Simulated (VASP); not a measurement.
# Y8Au7 (a cell with a defect) in VASP: notebook, part 2 of 2

VASP 6.6.1. Earlier steps stand in the parts before.

## 4. Single point, PBE

INCAR

```
SYSTEM = Y8Au7
PREC = Accurate
ENCUT = 520
EDIFF = 1E-6
ISMEAR = 1
SIGMA = 0.15
LREAL = Auto
LASPH = .TRUE.
NELM = 80
ALGO = Fast
ISIF = 2
LWAVE = .FALSE.
LCHARG = .FALSE.
GGA = PE
NBANDS = 96
```

KPOINTS

```
regular mesh
0
G
  2 2 2
  0 0 0
```

POSCAR

```
Y8Au7
1.0
    7.2037280000      0.0000000000      0.0000000000
    0.0000000000      7.2037280000      0.0000000000
    0.0000000000      0.0000000000      7.2037280000
Au Y
7 8
Direct
   -0.0000585808      0.0003997930      0.0070512102
   -0.0000653828      0.0003041481      0.4900178074
   -0.0000867606      0.5002540351      0.0414836596
   -0.0000602466      0.5004912734      0.4556031266
    0.4999355889      0.0003589808      0.7485321489
    0.4999379488      0.5003474590      0.0070381614
    0.4999351725      0.5003627289      0.4900308562
    0.2554518993      0.2448358683      0.2485724058
    0.2293663781      0.2709416569      0.7485327042
    0.2554656422      0.7558830650      0.2484992493
    0.2293504141      0.7297872713      0.7485449201
    0.7444047027      0.2448389223      0.2485893415
    0.7705274269      0.2709194462      0.7485428378
    0.7444045639      0.7558933374      0.2484917532
    0.7705029951      0.7297678369      0.7485286785
```

Launch:

```sh
$ cat potpaw_PBE.64/Au/POTCAR potpaw_PBE.64/Y_sv/POTCAR > POTCAR
$ mpirun -np 1 vasp_std > vasp.out
```

Wall time 7.3 min (1 thread of Intel Xeon 6975P-C (Granite Rapids), shared host); peak memory 0.49 GiB.

Results (log left out):

```
Free energy            : -83.7496 eV
Pressure               : 0.6 GPa
Largest force          : 0.068 eV/Å
Band gap on the k mesh : none (metal or under the smearing width)
```

Forces in eV/Å, atoms in the order of the input:
```
Au   0.000  0.000  0.004
Au   0.000  0.001 -0.004
Au   0.000  0.001 -0.068
Au   0.000  0.000  0.067
Au   0.000  0.000  0.000
Au   0.000  0.000  0.003
Au   0.000  0.000 -0.003
Y    0.007 -0.008  0.000
Y   -0.005  0.005  0.000
Y    0.008  0.007  0.000
Y   -0.005 -0.005  0.000
Y   -0.007 -0.008  0.000
Y    0.005  0.006  0.000
Y   -0.008  0.007  0.000
Y    0.005 -0.005  0.000
```

Stress tensor (GPa, compression positive):
```
 1.24  0.00  0.00
 0.00  1.24  0.00
 0.00  0.00 -0.56
```

Levels at points of the mesh, in eV from the Fermi level:
```tsv
k point	band 80	band 81	band 82	band 83	band 84	band 85
(0.00, 0.00, 0.00)	-1.38	-0.28	-0.27	0.15	0.23	0.29
(0.50, 0.00, 0.00)	-1.18	-1.05	-0.73	0.03	0.11	0.17
(0.00, 0.50, 0.00)	-1.18	-1.05	-0.73	0.03	0.11	0.17
(0.00, 0.00, 0.50)	-0.87	-0.87	-0.23	-0.23	-0.11	0.36
(0.50, 0.50, 0.00)	-0.30	-0.28	-0.23	-0.15	0.02	0.02
(0.00, 0.50, 0.50)	-0.30	-0.26	-0.20	-0.18	-0.17	0.02
(0.50, 0.00, 0.50)	-0.30	-0.26	-0.20	-0.18	-0.17	0.02
(0.50, 0.50, 0.50)	0.17	0.21	0.30	0.30	0.33	0.33
```

Caveat: the k mesh is coarse (spacing up to 0.44 Å⁻¹), so the values aren't converged. Spin-orbit coupling is left out, which matters for the levels of Au.

## 5. Single point, PBE

INCAR

```
SYSTEM = Y8Au7
  ALGO = Fast
  EDIFF = 1E-6
  ENCUT = 520
  GGA = PE
  ISIF = 2
  ISMEAR = 1
  LASPH = .TRUE.
  LCHARG = .FALSE.
  LREAL = Auto
  LWAVE = .FALSE.
  NBANDS = 96
  NELM = 80
  PREC = Accurate
  SIGMA = 0.15
```

KPOINTS

```
k-points
0
G
  2 2 2
  0 0 0
```

POSCAR

```
Y8Au7
1.0
    7.2037280000      0.0000000000      0.0000000000
    0.0000000000      7.2037280000      0.0000000000
    0.0000000000      0.0000000000      7.2037280000
Au Y
7 8
Direct
   -0.0000977272      0.0003974331      0.0099731694
   -0.0001093878      0.0003153923      0.4926468628
   -0.0001356242      0.5002774952      0.0393210293
   -0.0001161898      0.5004912734      0.4648783241
    0.4998906122      0.0003707802      0.8795133575
    0.4998828384      0.5003542610      0.0099494317
    0.4998850595      0.5003568985      0.4926678242
    0.2549424409      0.2453140929      0.2497449931
    0.2412778495      0.2589925661      0.7410755931
    0.2549618753      0.7554326038      0.2496834972
    0.2412577210      0.7417574622      0.7410978038
    0.7448144905      0.2453061804      0.2497533222
    0.7585258633      0.2589703553      0.7410826727
    0.7448246241      0.7554367683      0.2496642016
    0.7584946294      0.7417389996      0.7410740661
```

Launch:

```sh
$ cat potpaw_PBE.64/Au/POTCAR potpaw_PBE.64/Y_sv/POTCAR > POTCAR
$ mpirun -np 1 vasp_std > vasp.out
```

It took 10 min on 1 thread of Intel Xeon 6975P-C (Granite Rapids), shared host; peak memory 0.51 GiB.

Results (log left out):

| Property | Result |
| --- | --- |
| Free energy | -85.1480 eV |
| Pressure | -0.6 GPa |
| Largest force | 1.658 eV/Å |
| Band gap on the k mesh | none (metal or under the smearing width) |

Forces on the atoms (eV/Å):
```
Au   0.000  0.000 -0.102
Au   0.000  0.000 -0.047
Au   0.000  0.002 -0.094
Au   0.000 -0.001 -0.004
Au   0.000 -0.001  1.658
Au   0.000  0.000 -0.102
Au   0.000  0.000 -0.047
Y   -0.033  0.033 -0.107
Y    0.151 -0.151 -0.208
Y   -0.033 -0.033 -0.107
Y    0.151  0.151 -0.209
Y    0.033  0.033 -0.107
Y   -0.152 -0.151 -0.208
Y    0.033 -0.033 -0.107
Y   -0.151  0.151 -0.209
```

Stress tensor (GPa, compression positive):
```
-0.74  0.00  0.00
 0.00 -0.74  0.00
 0.00  0.00 -0.37
```

Levels at points of the mesh, in eV from the Fermi level:
```
           k point  band 79  band 80  band 81  band 82  band 83  band 84  band 85  band 86  band 87  band 88
(0.00, 0.00, 0.00)    -1.54    -1.51     0.03     0.03     0.05     0.17     0.17     0.21     0.40     0.59
(0.50, 0.00, 0.00)    -1.18    -1.09    -1.02    -0.69    -0.33     0.09     0.15     0.30     0.46     0.63
(0.00, 0.50, 0.00)    -1.18    -1.09    -1.02    -0.69    -0.33     0.09     0.15     0.30     0.46     0.63
(0.00, 0.00, 0.50)    -1.23    -0.91    -0.91    -0.49    -0.49    -0.16     0.34     0.37     0.48     0.86
(0.50, 0.50, 0.00)    -0.97    -0.33    -0.31    -0.14    -0.03    -0.03    -0.03     0.32     0.32     0.34
(0.00, 0.50, 0.50)    -0.67    -0.32    -0.28    -0.19    -0.07    -0.05     0.17     0.30     0.34     0.46
(0.50, 0.00, 0.50)    -0.67    -0.32    -0.28    -0.19    -0.07    -0.05     0.17     0.30     0.34     0.46
(0.50, 0.50, 0.50)     0.30     0.31     0.31     0.32     0.38     0.38     0.38     0.39     0.46     0.46
```

Caveat: the k mesh is coarse (spacing up to 0.44 Å⁻¹), so the values aren't converged. Spin-orbit coupling is left out, which matters for the levels of Au.

## 6. Single point, PBE

INCAR

```
ALGO     = Fast           # electronic algorithm
EDIFF    = 1E-6           # SCF threshold, eV
ENCUT    = 520            # plane-wave cutoff, eV
GGA      = PE             # functional
ISIF     = 2              # what is computed and relaxed
ISMEAR   = 1              # smearing method
LASPH    = T              # aspherical terms in the spheres
LCHARG   = F              # write CHGCAR
LREAL    = Auto         
LWAVE    = F              # write WAVECAR
NBANDS   = 96             # bands
NELM     = 60             # most SCF steps
PREC     = Accurate       # precision mode
SIGMA    = 0.15           # smearing width, eV
```

KPOINTS

```
k-points
0
Gamma
  2 2 2
```

POSCAR

```
Y8Au7
1.0
    7.2037280000      0.0000000000      0.0000000000
    0.0000000000      7.2037280000      0.0000000000
    0.0000000000      0.0000000000      7.2037280000
Au Y
7 8
Direct
   -0.0002340455      0.0002991507     -0.0013433322
   -0.0002072538      0.0002955414      0.4982274456
   -0.0000678815      0.5003110889     -0.0015335115
   -0.0004615666      0.5005287540      0.4980950141
    0.4997433273      0.0002826314      0.9983386380
    0.5002061433      0.5007479461     -0.0016955110
    0.5000614959      0.5002011459      0.4985912850
    0.2539635033      0.2461786453      0.2525145314
    0.2541379963      0.2460949386      0.7440979171
    0.2540867728      0.7545012804      0.2526654255
    0.2540408244      0.7545129411      0.7441682973
    0.7454233419      0.2461065992      0.2527781449
    0.7456226831      0.2461873908      0.7443463995
    0.7456043593      0.7545798509      0.2527056824
    0.7456666881      0.7548108424      0.7442364565
```

Potentials or basis: VASP PAW PBE potentials, release 64 (Au, Y_sv).

Launch:

```sh
$ cat potpaw_PBE.64/Au/POTCAR potpaw_PBE.64/Y_sv/POTCAR > POTCAR
$ mpirun -np 1 vasp_std > vasp.out
```

Run time: 7 min. Hardware: 1 thread of Intel Xeon 6975P-C (Granite Rapids), shared host; peak memory 0.49 GiB.

It converged, with:

- Free energy: -85.9403 eV
- Pressure: -2.1 GPa
- Largest force: 0.010 eV/Å
- Band gap on the k mesh: none (metal or under the smearing width)

Forces on the atoms (eV/Å):
```
Au   0.002 -0.001  0.001
Au   0.002  0.002  0.003
Au  -0.002  0.000  0.001
Au   0.002 -0.002  0.004
Au   0.000  0.000  0.001
Au  -0.004 -0.004  0.001
Au  -0.003  0.003  0.000
Y    0.006 -0.004  0.007
Y    0.001 -0.004 -0.005
Y    0.004  0.006  0.004
Y    0.003  0.006 -0.005
Y   -0.002 -0.004  0.001
Y   -0.001 -0.004 -0.007
Y   -0.005  0.005  0.002
Y   -0.004  0.001 -0.006
```

Levels at points of the mesh, in eV from the Fermi level:
```csv
k point,band 80,band 81,band 82,band 83,band 84,band 85,band 86,band 87
"(0.00, 0.00, 0.00)",-1.56,-0.14,-0.14,-0.14,0.08,0.08,0.08,0.38
"(0.50, 0.00, 0.00)",-1.07,-1.07,-0.61,-0.61,0.03,0.13,0.19,0.32
"(0.00, 0.50, 0.00)",-1.07,-1.07,-0.61,-0.61,0.03,0.13,0.19,0.32
"(0.00, 0.00, 0.50)",-1.07,-1.07,-0.61,-0.61,0.03,0.13,0.19,0.32
"(0.50, 0.50, 0.00)",-0.49,-0.19,-0.10,-0.10,0.04,0.08,0.22,0.22
"(0.00, 0.50, 0.50)",-0.49,-0.19,-0.10,-0.10,0.04,0.08,0.22,0.22
"(0.50, 0.00, 0.50)",-0.49,-0.19,-0.10,-0.10,0.04,0.08,0.22,0.22
"(0.50, 0.50, 0.50)",0.36,0.36,0.36,0.36,0.36,0.36,0.36,0.37
```

Caveat: the k mesh is coarse (spacing up to 0.44 Å⁻¹), so the values aren't converged. The run has no spin-orbit coupling, so splittings on Au are missing.

## 7. The runs side by side

| cell | gap on the mesh (eV) | pressure (GPa) | largest force (eV/Å) |
| --- | --- | --- | --- |
| P1, 24.92 Å³/atom | none | -2.1 | 0.01 |
| Pm, 24.92 Å³/atom | none | -0.6 | 1.66 |
| P2/m, 24.92 Å³/atom | none | 0.6 | 0.07 |

Alike in all rows: task single point; level PBE; potentials or basis VASP PAW PBE potentials, release 64 (Au, Y_sv); no spin polarisation; k mesh 2 × 2 × 2; cutoff (eV) 520; smearing methfessel-paxton 0.15 eV; the mesh is coarse, so values aren't converged.

Caveats: all runs use coarse meshes.

Absolute energies hang on the potentials; compare differences alone.
